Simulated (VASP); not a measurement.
**A VASP study of Sb (Antimony) (PBEsol): structure first, properties next**

How well does PBEsol reproduce what experiment finds for Sb (Antimony)? The cell is relaxed first, and properties follow on it. The steps: relaxing cell and atoms (PBEsol), density, ELF and potential (PBEsol), band structure (PBEsol), total and projected DOS (PBEsol), zone-centre phonons (PBEsol), volume scan with PBEsol and fit for PBEsol. Left out of this account: 1 further run (relaxation: it shows nothing beyond the runs told). The start is a cell from a database of measured crystal structures.

Calculated with VASP 6.6.1; PBEsol; plane waves and PAW (Sb).

**What experiment says.**

“Effect of pressure on the Raman modes of antimony” (2006, arxiv:cond-mat/0608676) quotes from earlier work for Sb, A7 (Sb-I) (quoted from earlier work, 4 K): lattice constant a (a, hexagonal cell) 4.3007 Å.

“Two-dimensional antimonene single crystals grown by van der Waals epitaxy” (2016, pmc:5116078) reports for Sb, rhombohedral beta-phase (grey arsenic type), by Raman spectroscopy, 532 nm excitation, Lorentz fit (bulk-thickness antimony): Raman mode (Eg, in-plane) 110.7 cm⁻¹; Raman mode (A1g, out-of-plane) 149.2 cm⁻¹.

Report form: the programs' logs are mostly left out.

### 1. Set-up

Before any relaxation, the start is as follows. The structure is trigonal, space group R-3m (No. 166). Conventional cell: a = 4.308 Å, b = 4.308 Å, c = 11.274 Å, α = 90.00°, β = 90.00°, γ = 120.00°. Sb has 3 Sb at 2.91 Å nearest.

Structure file:

```
Sb
1.0
     2.15420    1.24373    3.75800
    -2.15420    1.24373    3.75800
     0.00000   -2.48746    3.75800
Sb
2
Cartesian
  0.0000 0.0000 2.6324
  0.0000 0.0000 8.6416
```

### 2. Relaxing cell and atoms (PBEsol)

Properties are meant for the cell that this level of theory prefers, so cell and atoms are relaxed first (ISIF = 3) until forces and stress are small; EDIFFG sets the threshold. PBEsol restores the gradient expansion of exchange and is tuned for the cells of solids.

Input file INCAR:

```
SYSTEM = Sb
PREC = Accurate
ENCUT = 400
EDIFF = 1E-06
NELM = 100
ISMEAR = 0
SIGMA = 0.05
LREAL = .FALSE.
ALGO = Normal
GGA = PS
NBANDS = 11
LORBIT = 11
LWAVE = .FALSE.
LCHARG = .FALSE.
KPAR = 2
IBRION = 2
NSW = 60
ISIF = 3
EDIFFG = -0.01
```

Input file POSCAR:

```
Sb
1.0
    2.1542000000      1.2437279499      3.7580000000
   -2.1542000000      1.2437279499      3.7580000000
    0.0000000000     -2.4874558998      3.7580000000
Sb
2
Direct
    0.2334900000      0.2334900000      0.2334900000
    0.7665100000      0.7665100000      0.7665100000
```

Input file KPOINTS:

```
Automatic mesh
0
Gamma
6 6 6
0 0 0
```

PAW data sets: Sb (PBE family, release 64).

On the command line:

```console
$ mpirun -np 2 vasp_std
```

It took 14 s on 2 MPI ranks of Intel Xeon 6975P-C (Granite Rapids), shared host; peak memory 0.31 GiB; 26 s of CPU time.

The k-mesh is coarse for a metal. The PAW data sets were made with PBE, which is usual practice but a small mismatch for other functionals. The run keeps the 12 symmetry operations of its start, so it cannot find a distortion of lower symmetry.

Relaxation path:

```csv
step,energy less that of the first step (eV),largest force (eV/Å),pressure (GPa),volume (Å³)
1,0.0000,0.0628,0.29,60.41
2,-0.0004,0.0052,-0.28,60.89
3,-0.0005,0.0169,-0.10,60.73
4,-0.0007,0.0146,-0.07,60.65
5,-0.0009,0.0114,-0.01,60.46
6,-0.0009,0.0110,-0.03,60.44
7,-0.0009,0.0111,0.00,60.41
8,-0.0009,0.0111,0.02,60.43
9,-0.0009,0.0111,0.01,60.44
10,-0.0009,0.0011,-0.03,60.44
```

```csv
"conventional cell, symmetrised",before,after,change
a (Å),4.308,4.325,+0.4 %
b (Å),4.308,4.325,+0.4 %
c (Å),11.274,11.193,-0.7 %
volume (Å³/atom),30.21,30.22,+0.0 %
```

The relaxed structure:

```cif
data_structure
_symmetry_space_group_name_H-M 'P 1'
_symmetry_Int_Tables_number 1
_cell_length_a 4.4895
_cell_length_b 4.4895
_cell_length_c 4.4895
_cell_angle_alpha 57.589
_cell_angle_beta 57.589
_cell_angle_gamma 57.589
_cell_volume 60.44
loop_
_atom_site_label
_atom_site_type_symbol
_atom_site_fract_x
_atom_site_fract_y
_atom_site_fract_z
_atom_site_occupancy
Sb1 Sb 0.23413 0.23413 0.23413 1
Sb2 Sb 0.76587 0.76587 0.76587 1
```

This step gave:

| Item | Value |
| --- | --- |
| electrons | 10 |
| bands | 11 |
| irreducible k-points | 32 |
| symmetry operations | 12 |
| free energy (TOTEN) | -9.130 eV |
| energy at zero smearing | -9.129 eV |
| Fermi energy | 7.149 eV |
| pressure | -0.03449 GPa |
| metallic | yes |
| SCF cycles over all ionic steps | 40 |

It ends with a largest force of 0.001 eV/Å and a pressure of -0.03 GPa. The volume lies +0.0 % from that of the database's start.

### 3. Density, ELF and potential (PBEsol)

The relaxed cell gets a fresh self-consistent run, on a basis set for its own volume, to fix the density and to check the remaining stress.

INCAR: that of step 2 with these lines changed.

```diff
@@ -13,7 +13,5 @@
 LWAVE = .FALSE.
-LCHARG = .FALSE.
-KPAR = 2
-IBRION = 2
-NSW = 60
-ISIF = 3
-EDIFFG = -0.01
+LCHARG = .TRUE.
+ISIF = 2
+LELF = .TRUE.
+LVHAR = .TRUE.
```

Input file POSCAR:

```
Sb
1.0
    2.1624488920      1.2484904499      3.7310398501
   -2.1624488920      1.2484904499      3.7310398501
    0.0000000000     -2.4969808999      3.7310398501
Sb
2
Direct
    0.2341336489      0.2341336489      0.2341336489
    0.7658663511      0.7658663511      0.7658663511
```

KPOINTS is that of step 2.

On the command line:

```console
$ mpirun -np 2 vasp_std
```

The job ended after 4.2 s (2 MPI ranks; peak memory 0.26 GiB).

Numbers from this step:

* SCF cycles: 10
* bands: 12
* pressure: -0.02909 GPa

Valence electrons inside each PAW sphere by angular momentum. Sphere charges, by row:

```csv
atom,s (e),p (e),d (e),tot (e)
Sb1,1.218,1.143,0.035,2.395
Sb2,1.218,1.143,0.035,2.395
```

Valence density in the ac plane of the conventional cell at fractional y = 0.000, with atoms of Sb within 0.2 Å of it. It is the smooth field of the valence electrons, not physical close to the nuclei.

Ten even steps from '0' (-0.27 e/Å³) to '9' (0.37 e/Å³), each cell a mean:
```
44455666655544
55556677665555
66666777766666
99887666677899
57997665668996
04997655568971
68986555567997
99876555556799
66655666655666
55556677765555
44556788765544
44556789876544
44556789876544
44556788765544
55555667665555
77665555556677
99976555556899
36997555567984
04997655568972
78987666678998
88777777777788
66666677766666
44555677665554
44455666655444
```
Columns run along a (4.3 Å), rows up along c (11.2 Å), edges of the conventional cell, whose origin can differ from the input's. Atoms in or near the plane, at fractional coordinates: Sb at (0.00, 0.23), Sb at (0.00, 0.77).

ELF in the ac plane of the conventional cell at fractional y = 0.000, with atoms of Sb within 0.2 Å of it. It is the smooth field of the valence electrons, not physical close to the nuclei.

Ten even steps from '0' (0.03) to '9' (0.87), each cell a mean:
```
00012455431000
11224566653211
55555667665555
88776655566788
78887533457888
78987311258987
99986210147999
99863222225799
76432355432356
11123677653111
00024688763100
00125788764100
00025788763100
00124678753100
33223567642223
88642344323578
99974211136899
89986310147998
78987422358987
88886544467888
77766666666677
43345677654333
00123566542110
00012344421000
```
Columns run along a (4.3 Å), rows up along c (11.2 Å), edges of the conventional cell, whose origin can differ from the input's. Atoms in or near the plane, at fractional coordinates: Sb at (0.00, 0.23), Sb at (0.00, 0.77).

Electrostatic potential energy in the ac plane of the conventional cell at fractional y = 0.000, with atoms of Sb within 0.2 Å of it. With pseudopotentials it is smooth inside the atoms' cores, unlike the true potential.

Ten even steps from '_' (-83 eV) to '@' (3 eV), each cell a mean:
```
@@@@@@@@@@@@@@@@@@@@@@@@@@@@
@@@@@@@@@@@@@@@@@@@@@@@@@@@@
@@@@@@@@@@@@@@@@@@@@@@@@@@@@
**##%%@@@@@@@@@@@@@@@@@@##**
__..==%%@@@@@@@@@@@@@@**--__
____::##@@@@@@@@@@@@%%++..__
__::++%%@@@@@@@@@@@@@@##--..
**##%%@@@@@@@@@@@@@@@@@@%%##
@@@@@@@@@@@@@@@@@@@@@@@@@@@@
@@@@@@@@@@@@@@@@@@@@@@@@@@@@
@@@@@@@@@@@@@@@@@@@@@@@@@@@@
@@@@@@@@@@@@@@@@@@@@@@@@@@@@
@@@@@@@@@@@@@@@@@@@@@@@@@@@@
@@@@@@@@@@@@@@@@@@@@@@@@@@@@
@@@@@@@@@@@@@@@@@@@@@@@@@@@@
@@@@@@@@@@@@@@@@@@@@@@@@@@@@
==++##@@@@@@@@@@@@@@@@%%**==
____==%%@@@@@@@@@@@@%%**::__
____--##@@@@@@@@@@@@%%++..__
..--**%%@@@@@@@@@@@@@@##==::
%%%%@@@@@@@@@@@@@@@@@@@@%%%%
@@@@@@@@@@@@@@@@@@@@@@@@@@@@
@@@@@@@@@@@@@@@@@@@@@@@@@@@@
@@@@@@@@@@@@@@@@@@@@@@@@@@@@
```
Columns run along a (4.3 Å; values clipped at the 3rd and 97th percentile), rows up along c (11.2 Å), edges of the conventional cell, whose origin can differ from the input's. Atoms in or near the plane, at fractional coordinates: Sb at (0.00, 0.23), Sb at (0.00, 0.77).

In this run the pressure is -0.03 GPa, small enough to go on.

### 4. Band structure (PBEsol)

The mesh alone shows little of the dispersion and can miss band extrema, so KPOINTS_OPT adds a path through the symmetry points after the self-consistent cycle.

Input file INCAR:

```
SYSTEM = Sb
PREC = Accurate
ENCUT = 400
EDIFF = 1E-06
NELM = 100
ISMEAR = 0
SIGMA = 0.05
LREAL = .FALSE.
ALGO = Normal
GGA = PS
NBANDS = 17
LORBIT = 11
LWAVE = .FALSE.
LCHARG = .FALSE.
KPAR = 2
```

POSCAR is that of step 3.

KPOINTS is that of step 3.

Input file KPOINTS_OPT:

```
Line mode
16
Line-mode
Reciprocal
  0.00000000   0.00000000   0.00000000 GAMMA
  0.50000000   0.00000000   0.00000000 L

  0.50000000   0.00000000   0.00000000 L
  0.50000000   0.24131488  -0.24131488 B1

  0.75868512   0.50000000   0.24131488 B
  0.50000000   0.50000000   0.50000000 Z

  0.50000000   0.50000000   0.50000000 Z
  0.00000000   0.00000000   0.00000000 GAMMA

  0.00000000   0.00000000   0.00000000 GAMMA
  0.37065744   0.00000000  -0.37065744 X

  0.62934256   0.37065744   0.00000000 Q
  0.50000000   0.50000000   0.00000000 F

  0.50000000   0.50000000   0.00000000 F
  0.62934256   0.62934256   0.24131488 P1

  0.62934256   0.62934256   0.24131488 P1
  0.50000000   0.50000000   0.50000000 Z

  0.50000000   0.00000000   0.00000000 L
  0.75868512   0.37065744   0.37065744 P
```

On the command line:

```console
$ mpirun -np 2 vasp_std
```

Run time: 16 s. Hardware: 2 MPI ranks; peak memory 0.35 GiB; 32 s of CPU time.

Spin-orbit coupling is off here; with elements this heavy it splits and shifts levels by tenths of an eV or more.

This step gave:

```yaml
bands: 17
pressure: -0.02788 GPa
```

The electronic bands at the labelled points (eV, zero at the Fermi level; # counts the bands kept):

```csv
point,#1,#2,#3,#4,#5,#6,#7,#8
Γ,-4.83,-2.02,-1.84,-1.84,2.10,2.69,2.69,4.98
0.47 of the way,-6.83,-1.97,-1.91,-1.13,1.33,1.47,1.52,4.72
L,-9.68,-1.91,-1.76,-0.32,-0.27,0.16,0.40,7.58
0.53 of the way,-9.57,-4.32,-3.20,-1.35,0.38,3.20,3.67,5.95
B1,-9.07,-5.02,-4.90,-0.70,0.62,4.52,4.58,6.00
jump to B,-9.07,-5.02,-4.90,-0.70,0.62,4.52,4.58,6.00
0.47 of the way,-8.80,-4.31,-3.52,-0.39,0.20,3.52,4.02,5.51
Z,-9.04,-1.33,-1.33,-0.57,0.03,0.03,1.00,7.00
0.47 of the way,-7.24,-1.67,-1.67,-0.87,1.12,1.12,1.56,5.00
Γ,-4.83,-2.02,-1.84,-1.84,2.10,2.69,2.69,4.98
0.47 of the way,-7.23,-3.29,-1.18,-0.96,0.43,0.71,3.32,4.25
X,-9.13,-5.35,-3.19,-2.95,2.78,3.22,4.01,5.92
jump to Q,-9.13,-5.35,-3.19,-2.95,2.78,3.22,4.01,5.92
0.47 of the way,-8.36,-5.52,-3.60,-3.45,2.11,4.30,4.54,6.62
F,-8.00,-5.50,-3.76,-3.71,1.47,4.93,5.44,6.93
0.53 of the way,-8.28,-5.52,-3.58,-3.40,1.84,4.24,5.00,6.64
P1,-8.76,-5.39,-3.25,-2.77,2.47,3.14,4.49,6.02
0.53 of the way,-8.88,-3.82,-2.31,-1.47,1.38,1.69,3.52,5.60
Z,-9.04,-1.33,-1.33,-0.57,0.03,0.03,1.00,7.00
jump to L,-9.68,-1.91,-1.76,-0.32,-0.27,0.16,0.40,7.58
0.47 of the way,-9.46,-3.72,-2.50,-1.70,1.36,1.41,2.72,5.57
P,-8.76,-5.39,-3.25,-2.77,2.47,3.14,4.49,6.02
```

There is no gap at this level.

### 5. Total and projected DOS (PBEsol)

A density of states needs more k-points than a total energy; ISMEAR = -5 takes tetrahedra, and LORBIT projects the states on the PAW spheres. The mesh is finer than in the run before.

INCAR: that of step 4 with these lines changed.

```diff
@@ -5,3 +5,3 @@
 NELM = 100
-ISMEAR = 0
+ISMEAR = -5
 SIGMA = 0.05
@@ -15 +15,2 @@
 KPAR = 2
+NEDOS = 2001
```

POSCAR is that of step 4.

Input file KPOINTS:

```
Automatic mesh
0
Gamma
9 9 9
0 0 0
```

On the command line:

```console
$ mpirun -np 2 vasp_std
```

Elapsed: 11 s, on 2 MPI ranks; peak memory 0.36 GiB.

This mesh shows a gap, but another run on the same cell finds none, so it misses the points where the bands meet. On this mesh force components of up to 0.11 eV/Å appear, so the relaxed positions are not converged with the sampling.

Numbers from this step:

| Item | Value |
| --- | --- |
| irreducible k-points | 85 |
| free energy (TOTEN) | -9.119 eV |
| Fermi energy | 7.026 eV |
| pressure | -0.02014 GPa |

The density of states has structure finer than the step of the table below, so its rows give means over 0.5 eV, whole bins alone (the curve runs from -12.0 to 6.93 eV). Peaks (eV: height): total -1.82: 1.62, 0.91: 2.07, 2.14: 2.16, 5.45: 1.95; Sb p -1.82: 0.627, 0.91: 0.714, 2.14: 0.656, 3.63: 0.561; Sb s -10.24: 0.842, -8.59: 0.782, 0.91: 0.157; Sb d 2.14: 0.115, 3.63: 0.0906, 4.54: 0.134, 5.45: 0.200.

States under -12.0 eV and over 6.9 eV are left out. Density of states against energy, zero at the valence-band top; means over each step; values in states/eV/cell:

```csv
energy (eV),total,Sb p,Sb s,Sb d
-11.5,0.561,0.0120,0.283,1.3e-4
-11.0,0.808,0.0220,0.416,8.4e-4
-10.5,1.11,0.0324,0.590,0.00200
-10.0,0.944,0.0272,0.515,0.00239
-9.5,0.201,0.00808,0.108,4.7e-4
-9.0,0.853,0.0367,0.463,0.00229
-8.5,1.16,0.0494,0.637,0.00341
-8.0,0.781,0.0362,0.447,0.00256
-7.5,0.452,0.0231,0.265,0.00128
-7.0,0.279,0.0155,0.167,7.4e-4
-6.5,0.183,0.0106,0.113,2.1e-4
-6.0,0.105,0.00582,0.0680,0
-5.5,0.136,0.0261,0.0421,1.0e-4
-5.0,0.718,0.221,0.0245,0.00220
-4.5,0.821,0.266,0.0180,0.00426
-4.0,1.06,0.358,0.0243,0.00683
-3.5,1.49,0.527,0.0320,0.0106
-3.0,1.51,0.547,0.0421,0.0135
-2.5,1.53,0.569,0.0529,0.0166
-2.0,1.56,0.597,0.0633,0.0193
-1.5,1.36,0.514,0.0769,0.0195
-1.0,1.26,0.455,0.107,0.0199
-0.5,0.605,0.205,0.0673,0.0101
0.0,0.0376,0.0123,0.00483,6.1e-4
0.5,0.671,0.225,0.0502,0.0204
1.0,1.78,0.617,0.131,0.0533
1.5,1.33,0.467,0.0852,0.0460
2.0,1.77,0.558,0.0797,0.0860
2.5,1.31,0.477,0.0601,0.0557
3.0,1.19,0.455,0.0448,0.0511
3.5,1.40,0.503,0.0419,0.0760
4.0,1.11,0.396,0.0278,0.0661
4.5,1.64,0.450,0.0274,0.125
5.0,1.56,0.468,0.0266,0.117
5.5,1.68,0.399,0.0184,0.171
6.0,1.03,0.236,0.00898,0.125
6.5,1.02,0.160,0.00783,0.152
```

Force by atom:

```csv
atom,x (eV/Å),y (eV/Å),z (eV/Å),size
Sb1,0.000,0.000,0.112,0.112
Sb2,0.000,0.000,-0.112,0.112
```

### 6. Zone-centre phonons (PBEsol)

Zone-centre modes test whether the atoms sit at a minimum within this cell. IBRION = 8 takes the force constants from linear response, which needs tightly converged orbitals.

Input file INCAR:

```
SYSTEM = Sb
PREC = Accurate
ENCUT = 400
EDIFF = 1E-08
NELM = 100
ISMEAR = 1
SIGMA = 0.2
LREAL = .FALSE.
ALGO = Normal
GGA = PS
NBANDS = 11
LORBIT = 11
LWAVE = .FALSE.
LCHARG = .FALSE.
KPAR = 2
IBRION = 8
ISIF = 2
```

POSCAR is that of step 5.

Input file KPOINTS:

```
Automatic mesh
0
Gamma
11 11 11
0 0 0
```

On the command line:

```console
$ mpirun -np 2 vasp_std
```

Wall time 1.8 min (2 MPI ranks); peak memory 1.3 GiB; 3.5 min of CPU time.

Energies printed during the response cycles are not total energies of the cell.

Numbers from this step:

- bands: 11
- irreducible k-points: 146
- pressure of the cell: -0.08599 GPa
- largest force of the cell: 0.1332 eV/Å
- Fermi energy: 7.153 eV

Modes at Γ:

```csv
mode,frequency (cm⁻¹),symmetry
1,0.0,acoustic
2,0.0,acoustic
3,0.0,acoustic
4,101.9,Eg
5,101.9,Eg
6,147.7,A1g
```

Displacements in mode 5 (101.9 cm⁻¹), the largest set to 1:
```
Sb1  0.00 -1.00  0.00
Sb2  0.00  1.00  0.00
```

Displacements in mode 6 (147.7 cm⁻¹), the largest set to 1:
```
Sb1  0.00  0.00  1.00
Sb2  0.00  0.00 -1.00
```

The three acoustic modes come out at zero, and all others are real. By the characters of their eigenvectors the optical modes sort into (cm⁻¹) Raman active: Eg 102, A1g 148. With a centre of inversion no mode is active in both.

### 7. Volume scan with PBEsol, volume scale 0.94

An equation of state needs energies on both sides of the minimum, all on one mesh and cutoff.

Input file INCAR:

```
SYSTEM = Sb
PREC = Accurate
ENCUT = 400
EDIFF = 1E-06
NELM = 100
ISMEAR = 0
SIGMA = 0.05
LREAL = .FALSE.
ALGO = Normal
GGA = PS
NBANDS = 11
LORBIT = 11
LWAVE = .FALSE.
LCHARG = .FALSE.
KPAR = 2
ISIF = 2
```

Input file POSCAR:

```
Sb
1.0
    2.1183048954      1.2230039016      3.6548748082
   -2.1183048954      1.2230039016      3.6548748082
    0.0000000000     -2.4460078033      3.6548748082
Sb
2
Direct
    0.2341336489      0.2341336489      0.2341336489
    0.7658663511      0.7658663511      0.7658663511
```

Input file KPOINTS:

```
Automatic mesh
0
Gamma
6 6 6
0 0 0
```

On the command line:

```console
$ mpirun -np 2 vasp_std
```

Run time: 3.8 s. Hardware: 2 MPI ranks; peak memory 0.3 GiB.

The scan keeps the cell's shape and the fractional positions fixed.

Numbers from this step:

```
irreducible k-points    : 32
free energy (TOTEN)     : -9.088 eV
energy at zero smearing : -9.087 eV
Fermi energy            : 8.055 eV
pressure                : 4.021 GPa
```

Force by atom:

```csv
atom,x (eV/Å),y (eV/Å),z (eV/Å),size
Sb1,0.000,0.000,0.352,0.352
Sb2,0.000,0.000,-0.352,0.352
```

The pressure here is 4.02 GPa.

### 8. Volume scan with PBEsol, volume scale 0.96

INCAR is that of step 7.

Input file POSCAR:

```
Sb
1.0
    2.1332230270      1.2316168889      3.6806142112
   -2.1332230270      1.2316168889      3.6806142112
    0.0000000000     -2.4632337779      3.6806142112
Sb
2
Direct
    0.2341336489      0.2341336489      0.2341336489
    0.7658663511      0.7658663511      0.7658663511
```

KPOINTS is that of step 7.

On the command line:

```console
$ mpirun -np 2 vasp_std
```

Run time: 3.8 s. Hardware: 2 MPI ranks; peak memory 0.3 GiB.

This step gave:

| Item | Value |
| --- | --- |
| free energy (TOTEN) | -9.112 eV |
| energy at zero smearing | -9.112 eV |
| Fermi energy | 7.732 eV |
| pressure | 2.476 GPa |

Force by atom:

```csv
atom,x (eV/Å),y (eV/Å),z (eV/Å),size
Sb1,0.000,0.000,0.233,0.233
Sb2,0.000,0.000,-0.233,0.233
```

The pressure falls from 4.02 to 2.48 GPa.

The run ends at a pressure of 2.48 GPa, with forces up to 0.23 eV/Å.

### 9. Volume scan with PBEsol, volume scale 0.98

INCAR is that of step 8.

Input file POSCAR:

```
Sb
1.0
    2.1479353749      1.2401110669      3.7059985597
   -2.1479353749      1.2401110669      3.7059985597
    0.0000000000     -2.4802221339      3.7059985597
Sb
2
Direct
    0.2341336489      0.2341336489      0.2341336489
    0.7658663511      0.7658663511      0.7658663511
```

KPOINTS is that of step 8.

On the command line:

```console
$ mpirun -np 2 vasp_std
```

Wall time 3.4 s (2 MPI ranks); peak memory 0.31 GiB; 5.9 s of CPU time.

The pressure falls from 2.48 to 1.14 GPa.

The run ends at a pressure of 1.14 GPa, with forces up to 0.12 eV/Å.

[end of part 1 of 2]

[Lines on the potential files, build, host, timing and source positions are cut from VASP's logs without a mark.]

[Logs are printed without paths, hosts, clocks, repeated set-up lines and the standing remarks that a program may print on its own settings, such as how far it seeks lower states.]

[Hosts, paths, dates, database ids (printed as entryN), source tags and the programs' standing remarks are cut or masked in the printed files.]

[A measured line is paired with the nearest computed mode of its activity, which favours agreement.]

[In band tables of VASP the shares of atoms and orbitals are scaled to a sum of 1 inside the atoms' spheres.]
